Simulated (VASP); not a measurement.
## HfB2: interstitial N from one void to a neighbouring one

Wanted: the minimum-energy path in HfB2 for this move: interstitial N from one void to a neighbouring one. The start is a cell from a database of measured crystal structures.

Method: PBEsol; plane waves and PAW (Hf, B), in the first sound run; inputs show where later runs differ, in VASP 6.6.1.

## (1) The host crystal

It takes space group P6/mmm (No. 191, hexagonal). The conventional cell has a = 3.140 Å, b = 3.140 Å, c = 3.480 Å, α = 90.00°, β = 90.00°, γ = 120.00°. Hf has 12 B at 2.51 Å nearest. Nearest to B lie 3 B at 1.81 Å and 6 Hf at 2.51 Å. Farther neighbours are not listed.

Coordinates:

```
Hf B
1.0
     3.14000    0.00000    0.00000
    -1.57000    2.71932    0.00000
     0.00000    0.00000    3.48000
Hf B
1 2
Direct
  0.00000 0.00000 0.00000
  0.66667 0.33333 0.50000
  0.33333 0.66667 0.50000
```

## (2) Relax the host

The later steps need the crystal at this functional's own lattice; a raised cutoff keeps the stress reliable while the cell changes.

The input, INCAR:

```
SYSTEM = HfB2
PREC = Accurate
ENCUT = 420
EDIFF = 1E-06
NELM = 120
ISMEAR = 0
SIGMA = 0.1
LREAL = .FALSE.
ALGO = Normal
GGA = PS
NBANDS = 11
LASPH = .TRUE.
LORBIT = 11
LWAVE = .FALSE.
LCHARG = .FALSE.
KPAR = 6
IBRION = 2
NSW = 40
ISIF = 3
EDIFFG = -0.02
POTIM = 0.4
```

The input, POSCAR:

```
HfB2
1.0
    3.1400000000      0.0000000000      0.0000000000
   -1.5700000000      2.7193197679      0.0000000000
    0.0000000000      0.0000000000      3.4800000000
Hf B
1 2
Direct
    0.0000000000      0.0000000000      0.0000000000
    0.6666666667      0.3333333333      0.5000000000
    0.3333333333      0.6666666667      0.5000000000
```

The input, KPOINTS:

```
Automatic mesh
0
Gamma
7 7 6
0 0 0
```

Potentials, in the order of the species: Hf and B (PBE family, release 64).

Started as:

```console
> mpirun -np 6 vasp_std
```

What it wrote:

```text
[banner, memory and clock lines left out]
running    6 mpi-ranks, on    1 nodes
 distrk:  each k-point on    1 cores,    6 groups
 distr:  one band on    1 cores,    1 groups

 POSCAR found type information on POSCAR HfB
 POSCAR found :  2 types and       3 ions
|                                                                             |
|           W    W    AA    RRRRR   N    N  II  N    N   GGGG   !!!           |
|           W    W   A  A   R    R  NN   N  II  NN   N  G    G  !!!           |
|           W    W  A    A  R    R  N N  N  II  N N  N  G       !!!           |
|           W WW W  AAAAAA  RRRRR   N  N N  II  N  N N  G  GGG   !            |
|           WW  WW  A    A  R   R   N   NN  II  N   NN  G    G                |
|           W    W  A    A  R    R  N    N  II  N    N   GGGG   !!!           |
|                                                                             |
|     For optimal performance we recommend to set                             |
|       NCORE = 2 up to number-of-cores-per-socket                            |
|     NCORE specifies how many cores store one orbital (NPAR=cpu/NCORE).      |
|     This setting can greatly improve the performance of VASP for DFT.       |
|     The default, NCORE=1 might be grossly inefficient on modern             |
|     multi-core architectures or massively parallel machines. Do your        |
|     Unfortunately you need to use the default for GW and RPA                |
|     calculations (for HF NCORE is supported but not extensively tested      |
|     yet).                                                                   |
|                                                                             |

|                                                                             |
|               ----> ADVICE to this user running VASP <----                  |
|                                                                             |
|     You enforced a specific xc type in the INCAR file but a different       |
|     [... a line on the potential file left out ...]
|     I HOPE YOU KNOW WHAT YOU ARE DOING!                                     |
|                                                                             |

 LDA part: xc-table for (Slater+PW92), standard interpolation
 POSCAR, INCAR and KPOINTS ok, starting setup
 FFT: planning ... GRIDC
 FFT: planning ... GRID_SOFT
 FFT: planning ... GRID
 WAVECAR not read
 entering main loop
       N       E                     dE             d eps       ncg     rms          rms(c)
DAV:   1    -0.360439654471E+00   -0.36044E+00   -0.39176E+03   704   0.661E+02
DAV:   2    -0.292942669273E+02   -0.28934E+02   -0.27944E+02   946   0.117E+02
DAV:   3    -0.301506171968E+02   -0.85635E+00   -0.85012E+00   971   0.183E+01
DAV:   4    -0.301549125757E+02   -0.42954E-02   -0.42924E-02   958   0.122E+00
DAV:   5    -0.301549207491E+02   -0.81733E-05   -0.81722E-05   903   0.502E-02    0.202E+01
DAV:   6    -0.281381209940E+02    0.20168E+01   -0.42628E+00   891   0.104E+01    0.104E+01
DAV:   7    -0.279500844529E+02    0.18804E+00   -0.82875E-01   926   0.497E+00    0.259E+00
DAV:   8    -0.279245333169E+02    0.25551E-01   -0.94437E-02   848   0.167E+00    0.574E-01
DAV:   9    -0.279220571716E+02    0.24761E-02   -0.13528E-02   820   0.612E-01    0.226E-01
DAV:  10    -0.279218477833E+02    0.20939E-03   -0.17125E-03   820   0.226E-01    0.499E-02
DAV:  11    -0.279218178048E+02    0.29979E-04   -0.82619E-05   900   0.588E-02    0.202E-02
DAV:  12    -0.279218159460E+02    0.18588E-05   -0.11711E-05   960   0.190E-02    0.474E-03
DAV:  13    -0.279218159712E+02   -0.25242E-07   -0.26764E-07   403   0.363E-03
   1 F= -.27921816E+02 E0= -.27921066E+02  d E =-.279218E+02
 curvature:   0.00 expect dE= 0.000E+00 dE for cont linesearch  0.000E+00
 trial: gam= 0.00000 g(F)=  0.444E-49 g(S)=  0.220E-01 ort = 0.000E+00 (trialstep = 0.100E+01)
 search vector abs. value=  0.220E-01
 bond charge predicted
       N       E                     dE             d eps       ncg     rms          rms(c)
DAV:   1    -0.279254496058E+02   -0.36337E-02   -0.19542E-01   704   0.417E+00    0.130E+00
DAV:   2    -0.279236075183E+02    0.18421E-02   -0.37569E-03   940   0.362E-01    0.768E-01
DAV:   3    -0.279231068937E+02    0.50062E-03   -0.65428E-04   788   0.156E-01    0.132E-01
DAV:   4    -0.279230787189E+02    0.28175E-04   -0.78797E-05   885   0.484E-02    0.883E-03
DAV:   5    -0.279230788244E+02   -0.10551E-06   -0.18440E-06   755   0.104E-02
   2 F= -.27923079E+02 E0= -.27922367E+02  d E =-.126285E-02
[...]
3 F= -.27927752E+02 E0= -.27927028E+02  d E =-.593649E-02
 curvature:  -0.26 expect dE=-0.730E-04 dE for cont linesearch -0.169E-07
 trial: gam= 0.01438 g(F)=  0.363E-49 g(S)=  0.279E-03 ort =-0.377E-04 (trialstep = 0.907E+00)
 search vector abs. value=  0.282E-03
 bond charge predicted
       N       E                     dE             d eps       ncg     rms          rms(c)
DAV:   1    -0.279279330327E+02   -0.18074E-03   -0.34447E-03   738   0.413E-01    0.353E-02
DAV:   2    -0.279279073768E+02    0.25656E-04   -0.10480E-04   958   0.630E-02    0.195E-02
DAV:   3    -0.279279045099E+02    0.28669E-05   -0.86719E-06   959   0.172E-02    0.988E-03
DAV:   4    -0.279279040435E+02    0.46645E-06   -0.76925E-07   436   0.556E-03
   4 F= -.27927904E+02 E0= -.27927183E+02  d E =-.151583E-03
 trial-energy change:   -0.000152  1 .order   -0.000152   -0.000252   -0.000051
 step:   1.1384(harm=  1.1384)  dis= 0.00000  next Energy=   -27.927911 (dE=-0.159E-03)
 reached required accuracy - stopping structural energy minimisation
```

Elapsed: 5 s, on 6 MPI ranks of Intel Xeon 6975P-C (Granite Rapids), shared host; peak memory 0.83 GiB.

The logs omit lines about the potential files and the build; timing stands in the text.

From OUTCAR (step 2):

```text
ion  position               nearest neighbor table
   1  0.000  0.000  0.000-   2 2.51   3 2.51   2 2.51   3 2.51   2 2.51   2 2.51   3 2.51   3 2.51
                             2 2.51   2 2.51   3 2.51   3 2.51
   2  0.667  0.333  0.500-   3 1.81   3 1.81   3 1.81   1 2.51   1 2.51   1 2.51   1 2.51   1 2.51
                             1 2.51
   3  0.333  0.667  0.500-   2 1.81   2 1.81   2 1.81   1 2.51   1 2.51   1 2.51   1 2.51   1 2.51
                             1 2.51

  LATTYP: Found a hexagonal cell.
 ALAT       =     3.1400000000
 C/A-ratio  =     1.1082802548

 Subroutine GETGRP returns: Found 24 space group operations
 (whereof 24 operations were pure point group operations)

The static configuration has the point symmetry D_6h.

 Found     32 irreducible k-points:

   k-points           NKPTS =     32   k-points in BZ     NKDIM =     32   number of bands    NBANDS=     11

   dimension x,y,z NGX =    24 NGY =   24 NGZ =   24
   dimension x,y,z NGXF=    48 NGYF=   48 NGZF=   48

   ENCUT  =  420.0 eV  30.87 Ry    5.56 a.u.   5.25  5.25  5.82*2*pi/ulx,y,z

   NELECT =      10.0000    total number of electrons

 k-points in reciprocal lattice and weights: Automatic mesh
   0.00000000  0.00000000  0.00000000       0.003
   0.14285714  0.00000000  0.00000000       0.020
   0.28571429  0.00000000  0.00000000       0.020
   0.42857143  0.00000000  0.00000000       0.020
   0.14285714  0.14285714  0.00000000       0.020
   0.28571429  0.14285714  0.00000000       0.041
   0.42857143  0.14285714  0.00000000       0.020
   0.28571429  0.28571429  0.00000000       0.020
   0.00000000  0.00000000  0.16666667       0.007
[...]
0.42857143  0.14285714  0.50000000       0.020
   0.28571429  0.28571429  0.50000000       0.020

 average (electrostatic) potential at core
       1 -32.3986       2 -24.7541       3 -24.7541

 E-fermi :   7.7629

 k-point     1 :       0.0000    0.0000    0.0000
  band No.  band energies     occupation
      1      -5.8539      2.00000
      2       4.8965      2.00000
      3       5.0143      2.00000
      4       5.0143      2.00000
      5       5.2138      2.00000
      6      12.0494      0.00000
      7      12.0494      0.00000
      8      12.7506      0.00000
      9      12.7506      0.00000
     10      12.9847      0.00000
    ...

 k-point     2 :       0.1429    0.0000    0.0000
  band No.  band energies     occupation
      1      -5.4328      2.00000
      2       3.9032      2.00000
      3       4.8511      2.00000
      4       4.9838      2.00000
      5       5.2955      2.00000
      6      10.7288      0.00000
      7      11.7344      0.00000
      8      11.7557      0.00000
      9      12.4168      0.00000
     10      13.9573      0.00000
    ...

 k-point     3 :       0.2857    0.0000    0.0000
  band No.  band energies     occupation
      1      -4.2663      2.00000
      2       1.7848      2.00000
      3       4.2271      2.00000
      4       4.7827      2.00000
      5       5.6030      2.00000
      6      10.2790      0.00000
      7      11.1798      0.00000
      8      11.4008      0.00000
      9      12.2061      0.00000
     10      14.1838      0.00000
    ...

  Total        0.0157908      0.0157908     -0.0205100     -0.0000000      0.0000000     -0.0000000
  in kB        0.8646405      0.8646405     -1.1230490     -0.0000000      0.0000000     -0.0000000
  external PRESSURE =       0.2020773 kB  Pullay stress =       0.0000000 kB

  energy-cutoff  :      420.00
  volume of cell :       29.26
      direct lattice vectors                 reciprocal lattice vectors
     3.127604491 -0.000000000  0.000000000     0.319733522  0.184598235  0.000000000
    -1.563802246  2.708584942  0.000000000    -0.000000000  0.369196470  0.000000000
     0.000000000 -0.000000000  3.454013591    -0.000000000 -0.000000000  0.289518259

 POSITION                                       TOTAL-FORCE (eV/Angst)
 -----------------------------------------------------------------------------------
      0.00000     -0.00000      3.45401        -0.000000      0.000000      0.000000
      1.56380      0.90286      1.72701        -0.000000      0.000000      0.000000
     -0.00000      1.80572      1.72701         0.000000     -0.000000     -0.000000
 -----------------------------------------------------------------------------------
    total drift:                                0.000000     -0.000000      0.000000

  FREE ENERGIE OF THE ION-ELECTRON SYSTEM (eV)
  ---------------------------------------------------
  free  energy   TOTEN  =       -27.9279040435 eV

  energy  without entropy=      -27.9264614701  energy(sigma->0) =      -27.92718276

 reached required accuracy - stopping structural energy minimisation

 total charge
# of ion       s       p       d       tot
------------------------------------------
    1        0.475   0.739   2.575   3.789
    2        0.665   1.283   0.000   1.948
    3        0.665   1.283   0.000   1.948
--------------------------------------------------
tot          1.805   3.304   2.575   7.684

[... 3 further parts left out ...]
```

CONTCAR:

```
HfB2
   1.00000000000000
     3.1276044911879120   -0.0000000000000000    0.0000000000000000
    -1.5638022455939560    2.7085849423756976    0.0000000000000000
     0.0000000000000000   -0.0000000000000000    3.4540135908089540
  Hf              B
     1     2
Direct
     0.0000000000000000    0.0000000000000000    1.0000000000000000
     0.6666666667000030    0.3333333332999970    0.5000000000000000
     0.3333333332999970    0.6666666667000030    0.5000000000000000
```

The k-mesh is coarse for a metal. The PAW data sets were made with PBE, which is usual practice but a small mismatch for other functionals. The data set Hf keeps the semicore shell frozen, which is cheaper and a little less accurate. The run keeps the 24 symmetry operations of its start, so it cannot find a distortion of lower symmetry.

The steps of the relaxation:

```csv
step,energy less that of the first step (eV),largest force (eV/Å),pressure (GPa),volume (Å³)
1,0.0000,0.0000,-4.04,29.71
2,-0.0013,0.0000,3.90,28.86
3,-0.0059,0.0000,0.07,29.26
4,-0.0061,0.0000,0.02,29.26
```

| conventional cell, symmetrised | before | after | change |
| --- | --- | --- | --- |
| a (Å) | 3.140 | 3.128 | -0.4 % |
| b (Å) | 3.140 | 3.128 | -0.4 % |
| c (Å) | 3.480 | 3.454 | -0.7 % |
| volume (Å³/atom) | 9.90 | 9.75 | -1.5 % |

The relaxed structure:

```
Hf B
1.0
     3.12760    0.00000    0.00000
    -1.56380    2.70858    0.00000
     0.00000    0.00000    3.45401
Hf B
1 2
Direct
  0.00000 0.00000 0.00000
  0.66667 0.33333 0.50000
  0.33333 0.66667 0.50000
```

This step gave:

* electronic cycles: 27
* electrons: 10
* free energy (TOTEN): -27.93 eV
* energy at zero smearing: -27.93 eV
* Fermi energy: 7.763 eV
* labelled metallic, from the levels on this mesh: yes

The run ended after 4 ionic steps, 0.006 eV below its first step, once forces and stress met EDIFFG = -0.02.

(Part 1 of 4 ends here.)

[Lines on the potential files, build, host, timing and source positions are cut from VASP's logs without a mark.]

[Logs are printed without paths, hosts, clocks, repeated set-up lines and the standing remarks that a program may print on its own settings, such as how far it seeks lower states.]

[Hosts, paths, dates, database ids (printed as entryN), source tags and the programs' standing remarks are cut or masked in the printed files.]

[Runs that stopped without an error message from VASP are left out.]
